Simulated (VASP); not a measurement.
# Ba2MgGe2O7 (P-42_1m) in VASP: electric field gradients with r2SCAN

Aim: the electric field gradients of Ba2MgGe2O7 with r2SCAN.

All numbers are computed with VASP 6.6.1; they aren't measurements. Logs are shortened: lines on timing, memory, paths and dates and some standing lists are left out, and cuts for length are marked.

**1. The cell of the first run**

The structure is tetragonal, space group P-42_1m (No. 113). The conventional cell has a = 8.408 Å, b = 8.408 Å, c = 5.584 Å, α = 90.00°, β = 90.00°, γ = 90.00°. Ba (site symmetry m) has 16 O at 2.70 to 4.49 Å and 6 Ge at 3.41 to 3.94 Å and 5 Ba at 3.92 to 4.44 Å and 4 Mg at 4.17 to 4.23 Å within 4.5 Å. Mg (site symmetry -4) has 4 O at 1.97 Å within 2.6 Å. Within 2.3 Å of Ge (site symmetry m) lie 4 O at 1.73 to 1.80 Å. Within 2.4 Å of O (site symmetry 2mm) lie 2 Ge at 1.80 Å. Within 2.3 Å of O (site symmetry m) lie 1 Ge at 1.73 Å. Within 2.3 Å of O (site symmetry 1) lie 1 Ge at 1.76 Å and 1 Mg at 1.97 Å.

**2. Electric field gradients, r2SCAN**

Input file POSCAR:

```
Ba2MgGe2O7
1.0
    8.4078216900      0.0000000000      0.0000000000
    0.0000000000      8.4078216900      0.0000000000
    0.0000000000      0.0000000000      5.5837568000
Ba Mg Ge O
4 2 4 14
Direct
    0.3353021100      0.8353021100      0.5085777500
    0.1646978900      0.3353021100      0.4914222500
    0.6646978900      0.1646978900      0.5085777500
    0.8353021100      0.6646978900      0.4914222500
    0.5000000000      0.5000000000      0.0000000000
    0.0000000000      0.0000000000      0.0000000000
    0.1410139600      0.6410139600      0.9581360500
    0.3589860400      0.1410139600      0.0418639500
    0.8589860400      0.3589860400      0.9581360500
    0.6410139600      0.8589860400      0.0418639500
    0.5000000000      0.0000000000      0.1600164000
    0.0000000000      0.5000000000      0.8399836000
    0.1385207800      0.6385207800      0.2681997200
    0.3614792200      0.1385207800      0.7318002800
    0.8614792200      0.3614792200      0.2681997200
    0.6385207800      0.8614792200      0.7318002800
    0.3169831900      0.5787657400      0.8148943000
    0.1830168100      0.0787657400      0.1851057000
    0.6830168100      0.4212342600      0.8148943000
    0.8169831900      0.9212342600      0.1851057000
    0.5787657400      0.6830168100      0.1851057000
    0.9212342600      0.1830168100      0.8148943000
    0.4212342600      0.3169831900      0.1851057000
    0.0787657400      0.8169831900      0.8148943000
```

Input file INCAR.step1:

```
SYSTEM = Ba2MgGe2O7
PREC     = Accurate       ! precision mode
ENCUT    = 520            ! plane-wave cutoff, eV
ISMEAR   = -1             ! smearing method
SIGMA    = 0.02           ! smearing width, eV
LREAL    = Auto         
LASPH    = .True.         ! aspherical terms in the spheres
NELM     = 100            ! most SCF steps
NBANDS   = 110            ! bands
GGA      = PE             ! functional
ALGO     = Normal         ! electronic algorithm
EDIFF    = 1E-4           ! SCF threshold, eV
LWAVE    = .True.         ! write WAVECAR
LCHARG   = .False.        ! write CHGCAR
```

Input file INCAR.step2:

```
SYSTEM = Ba2MgGe2O7
PREC     = Accurate       ! precision mode
ENCUT    = 520            ! plane-wave cutoff, eV
EDIFF    = 1E-8           ! SCF threshold, eV
ISMEAR   = -1             ! smearing method
SIGMA    = 0.02           ! smearing width, eV
LREAL    = Auto         
LASPH    = .True.         ! aspherical terms in the spheres
NELM     = 100            ! most SCF steps
ALGO     = Normal         ! electronic algorithm
ISIF     = 2              ! what is computed and relaxed
LWAVE    = .False.        ! write WAVECAR
LCHARG   = .False.        ! write CHGCAR
METAGGA  = R2SCAN         ! meta-GGA
LMIXTAU  = .True.       
LEFG     = .True.       
NBANDS   = 110            ! bands
ISTART   = 1
```

Input file KPOINTS:

```
regular mesh
0
Gamma
  3 3 4
  0 0 0
```

Potentials or basis: VASP PAW PBE potentials, release 64 (Ba_sv, Mg, Ge_d, O).

Command:

```sh
> cat potpaw_PBE.64/Ba_sv/POTCAR potpaw_PBE.64/Mg/POTCAR potpaw_PBE.64/Ge_d/POTCAR potpaw_PBE.64/O/POTCAR > POTCAR
> cp INCAR.step1 INCAR
> mpirun -np 1 vasp_std > vasp.out
> cp INCAR.step2 INCAR
> mpirun -np 1 vasp_std > vasp.out
```

OUTCAR:

```text
SYSTEM = Ba2MgGe2O7
   PREC = Accurate
   ENCUT = 520
   EDIFF = 1E-8
   ISMEAR = -1
   LREAL = Auto
   LASPH = .True.
   NELM = 100
   ISIF = 2
   METAGGA = R2SCAN
   ISTART = 1

 ion  position               nearest neighbor table
   1  0.335  0.835  0.509-  13 2.70  17 2.76  24 2.76  11 2.76  14 2.85  16 2.85  21 3.02  18 3.02
                             7 3.41   8 3.67  10 3.67   3 3.92   6 4.17   5 4.17   4 4.44   2 4.44
   2  0.165  0.335  0.491-  14 2.70  18 2.76  23 2.76  12 2.76  13 2.85  15 2.85  22 3.02  17 3.02
                             8 3.41   7 3.67   9 3.67   4 3.92   6 4.17   5 4.17   1 4.44   3 4.44
   3  0.665  0.165  0.509-  15 2.70  19 2.76  22 2.76  11 2.76  14 2.85  16 2.85  20 3.02  23 3.02
                             9 3.41   8 3.67  10 3.67   1 3.92   6 4.17   5 4.17   4 4.44   2 4.44
   4  0.835  0.665  0.491-  16 2.70  20 2.76  21 2.76  12 2.76  15 2.85  13 2.85  19 3.02  24 3.02
                            10 3.41   9 3.67   7 3.67   2 3.92   6 4.17   5 4.17   3 4.44   1 4.44
   5  0.500  0.500  0.000-  17 1.97  19 1.97  21 1.97  23 1.97   7 3.25   8 3.25   9 3.25  10 3.25
                             1 4.17   2 4.17   3 4.17   4 4.17
   6  0.000  0.000  0.000-  18 1.97  20 1.97  22 1.97  24 1.97   7 3.25   8 3.25   9 3.25  10 3.25
                             1 4.17   2 4.17   3 4.17   4 4.17
   7  0.141  0.641  0.958-  13 1.73  17 1.76  24 1.76  12 1.80   5 3.25   6 3.25   1 3.41   2 3.67
                             4 3.67
   8  0.359  0.141  0.042-  14 1.73  18 1.76  23 1.76  11 1.80   5 3.25   6 3.25   2 3.41   1 3.67
                             3 3.67
   9  0.859  0.359  0.958-  15 1.73  19 1.76  22 1.76  12 1.80   5 3.25   6 3.25   3 3.41   2 3.67
                             4 3.67
  10  0.641  0.859  0.042-  16 1.73  20 1.76  21 1.76  11 1.80   5 3.25   6 3.25   4 3.41   3 3.67
                             1 3.67
  11  0.500  0.000  0.160-   8 1.80  10 1.80   1 2.76   3 2.76
  12  0.000  0.500  0.840-   7 1.80   9 1.80   2 2.76   4 2.76
  13  0.139  0.639  0.268-   7 1.73   1 2.70   4 2.85   2 2.85
  14  0.361  0.139  0.732-   8 1.73   2 2.70   3 2.85   1 2.85
  15  0.861  0.361  0.268-   9 1.73   3 2.70   4 2.85   2 2.85
  16  0.639  0.861  0.732-  10 1.73   4 2.70   1 2.85   3 2.85
  17  0.317  0.579  0.815-   7 1.76   5 1.97   1 2.76   2 3.02
  18  0.183  0.079  0.185-   8 1.76   6 1.97   2 2.76   1 3.02
  19  0.683  0.421  0.815-   9 1.76   5 1.97   3 2.76   4 3.02
  20  0.817  0.921  0.185-  10 1.76   6 1.97   4 2.76   3 3.02
  21  0.579  0.683  0.185-  10 1.76   5 1.97   4 2.76   1 3.02
  22  0.921  0.183  0.815-   9 1.76   6 1.97   3 2.76   2 3.02
  23  0.421  0.317  0.185-   8 1.76   5 1.97   2 2.76   3 3.02
  24  0.079  0.817  0.815-   7 1.76   6 1.97   1 2.76   4 3.02

  LATTYP: Found a simple tetragonal cell.
 ALAT       =     8.4078216900
 C/A-ratio  =     0.6641145597

  Lattice vectors:

 A1 = (   8.4078216900,   0.0000000000,   0.0000000000)
 A2 = (   0.0000000000,   8.4078216900,   0.0000000000)
 A3 = (   0.0000000000,   0.0000000000,   5.5837568000)
[... 1183 lines left out ...]
  in kB        0.2983205      0.2983205      0.5127880      0.0000000     -0.0000000      0.0000000
  external PRESSURE =       0.3698096 kB  Pullay stress =       0.0000000 kB

 VOLUME and BASIS-vectors are now :
 -----------------------------------------------------------------------------
  energy-cutoff  :      520.00
  volume of cell :      394.72
      direct lattice vectors                 reciprocal lattice vectors
     8.407821690  0.000000000  0.000000000     0.118936871  0.000000000  0.000000000
     0.000000000  8.407821690  0.000000000     0.000000000  0.118936871  0.000000000
     0.000000000  0.000000000  5.583756800     0.000000000  0.000000000  0.179090895

 POSITION                                       TOTAL-FORCE (eV/Angst)
 -----------------------------------------------------------------------------------
      2.81916      7.02307      2.83977        -0.007418     -0.007418      0.005846
      1.38475      2.81916      2.74398         0.007418     -0.007418     -0.005846
      5.58866      1.38475      2.83977         0.007418      0.007418      0.005846
      7.02307      5.58866      2.74398        -0.007418      0.007418     -0.005846
      4.20391      4.20391      0.00000        -0.000000     -0.000000      0.000000
      0.00000      0.00000      0.00000        -0.000000     -0.000000      0.000000
[... 16 lines left out ...]
      3.54166      2.66514      1.03359         0.025004      0.050371     -0.029109
      0.66225      6.86905      4.55017        -0.025004      0.050371      0.029109
 -----------------------------------------------------------------------------------
    total drift:                                0.000002      0.000002     -0.000000

  FREE ENERGIE OF THE ION-ELECTRON SYSTEM (eV)
  ---------------------------------------------------
  free  energy   TOTEN  =      -315.4362698620 eV

  energy  without entropy=     -315.4362698620  energy(sigma->0) =     -315.43626986

 Electric field gradients (V/A^2)
---------------------------------------------------------------------
 ion       V_xx      V_yy      V_zz      V_xy      V_xz      V_yz
---------------------------------------------------------------------
   1      -4.056    -4.056     8.111   -76.745    21.935    21.935
   2      -4.056    -4.056     8.111    76.745    21.935   -21.935
   3      -4.056    -4.056     8.111   -76.745   -21.935   -21.935
   4      -4.056    -4.056     8.111    76.745   -21.935    21.935
   5      -6.560    -6.560    13.121     0.000    -0.000     0.000
   6      -6.560    -6.560    13.121    -0.000    -0.000    -0.000
[... 16 lines left out ...]
  23     -33.447    43.197    -9.750    36.172    25.363    52.215
  24     -33.447    43.197    -9.750   -36.172    25.363   -52.215
---------------------------------------------------------------------

 Electric field gradients after diagonalization (V/A^2)
 (convention: |V_zz| > |V_xx| > |V_yy|)
----------------------------------------------------------------------
 ion       V_xx      V_yy      V_zz     asymmetry (V_yy - V_xx)/ V_zz
----------------------------------------------------------------------
   1      72.690    17.864   -90.554       0.605
   2      72.690    17.864   -90.554       0.605
   3      72.690    17.864   -90.554       0.605
   4      72.690    17.864   -90.554       0.605
   5      -6.560    -6.560    13.121       0.000
   6      -6.560    -6.560    13.121       0.000
[... 16 lines left out ...]
  23     -49.877   -41.032    90.910       0.097
  24     -49.877   -41.032    90.910       0.097
----------------------------------------------------------------------

           NMR quadrupolar parameters

 Cq : quadrupolar parameter    Cq=e*Q*V_zz/h
 eta: asymmetry parameters     (V_yy - V_xx)/ V_zz
 Q  : nuclear electric quadrupole moment in mb (millibarn)
----------------------------------------------------------------------
 ion       Cq(MHz)       eta       Q (mb)
----------------------------------------------------------------------
   1      -0.219       0.605       1.000
   2      -0.219       0.605       1.000
   3      -0.219       0.605       1.000
   4      -0.219       0.605       1.000
   5       0.032       0.000       1.000
   6       0.032       0.000       1.000
[... 16 lines left out ...]
  23       0.220       0.097       1.000
  24       0.220       0.097       1.000
----------------------------------------------------------------------
```

Wall time 19 min (1 thread of Intel Xeon 6975P-C (Granite Rapids), shared host); peak memory 0.63 GiB.

What came out:

| Item | Value |
| --- | --- |
| Free energy | -315.4363 eV |
| Pressure | 0.0 GPa |
| Largest force | 0.063 eV/Å |
| Band gap on the k mesh | 4.30 eV (least direct gap 4.41 eV) |
| Largest electric field gradient by atom | Ba -90.6; Mg +13.1; Ge +82.6; O +95.2, +98.6, +90.9 (each value once) V/Å² |

Forces in eV/Å, atoms in the order of the input:
```
Ba  -0.007 -0.007  0.006
Ba   0.007 -0.007 -0.006
Ba   0.007  0.007  0.006
Ba  -0.007  0.007 -0.006
Mg   0.000  0.000  0.000
Mg   0.000  0.000  0.000
Ge   0.015  0.015  0.010
Ge  -0.015  0.015 -0.010
Ge  -0.015 -0.015  0.010
Ge   0.015 -0.015 -0.010
O    0.000  0.000 -0.005
O    0.000  0.000  0.005
O    0.000  0.000  0.023
O    0.000  0.000 -0.023
O    0.000  0.000  0.023
O    0.000  0.000 -0.023
O    0.050 -0.025  0.029
O   -0.050 -0.025 -0.029
O   -0.050  0.025  0.029
O    0.050  0.025 -0.029
O   -0.025 -0.050 -0.029
O    0.025 -0.050  0.029
O    0.025  0.050 -0.029
O   -0.025  0.050  0.029
```

Levels at points of the mesh, in eV from the valence-band top:
```csv
k point,band 90,band 91,band 92,band 93,band 94,band 95
"(0.00, 0.00, 0.00)",-0.19,-0.11,-0.11,4.30,6.25,6.43
"(0.00, 0.00, 0.50)",-0.03,-0.03,-0.03,5.81,5.90,6.67
```

Electric field gradients, principal values (V/Å²):
| atom | least | middle | greatest (by size) |
| --- | --- | --- | --- |
| 1 Ba | 17.864 | 72.690 | -90.554 |
| 2 Ba | 17.864 | 72.690 | -90.554 |
| 3 Ba | 17.864 | 72.690 | -90.554 |
| 4 Ba | 17.864 | 72.690 | -90.554 |
| 5 Mg | -6.560 | -6.560 | 13.121 |
| 6 Mg | -6.560 | -6.560 | 13.121 |
| 7 Ge | -14.734 | -67.903 | 82.637 |
| 8 Ge | -14.734 | -67.903 | 82.637 |
| 9 Ge | -14.734 | -67.903 | 82.637 |
| 10 Ge | -14.734 | -67.903 | 82.637 |
| 11 O | -23.881 | -71.308 | 95.188 |
| 12 O | -23.881 | -71.308 | 95.188 |
| 13 O | -47.028 | -51.585 | 98.613 |
| 14 O | -47.028 | -51.585 | 98.613 |
| 15 O | -47.028 | -51.585 | 98.613 |
| 16 O | -47.028 | -51.585 | 98.613 |
| 17 O | -41.032 | -49.877 | 90.910 |
| 18 O | -41.032 | -49.877 | 90.910 |
| 19 O | -41.032 | -49.877 | 90.910 |
| 20 O | -41.032 | -49.877 | 90.910 |
| 21 O | -41.032 | -49.877 | 90.910 |
| 22 O | -41.032 | -49.877 | 90.910 |
| 23 O | -41.032 | -49.877 | 90.910 |
| 24 O | -41.032 | -49.877 | 90.910 |

Caveat: without QUAD_EFG the Cq values of the log hold for a quadrupole moment of 1 mb, not for the nuclei; the PAW data sets were made with another functional, which shifts forces and pressure a little; spin-orbit coupling is left out, which moves the levels of the heavy elements. A k mesh can miss the band edges.
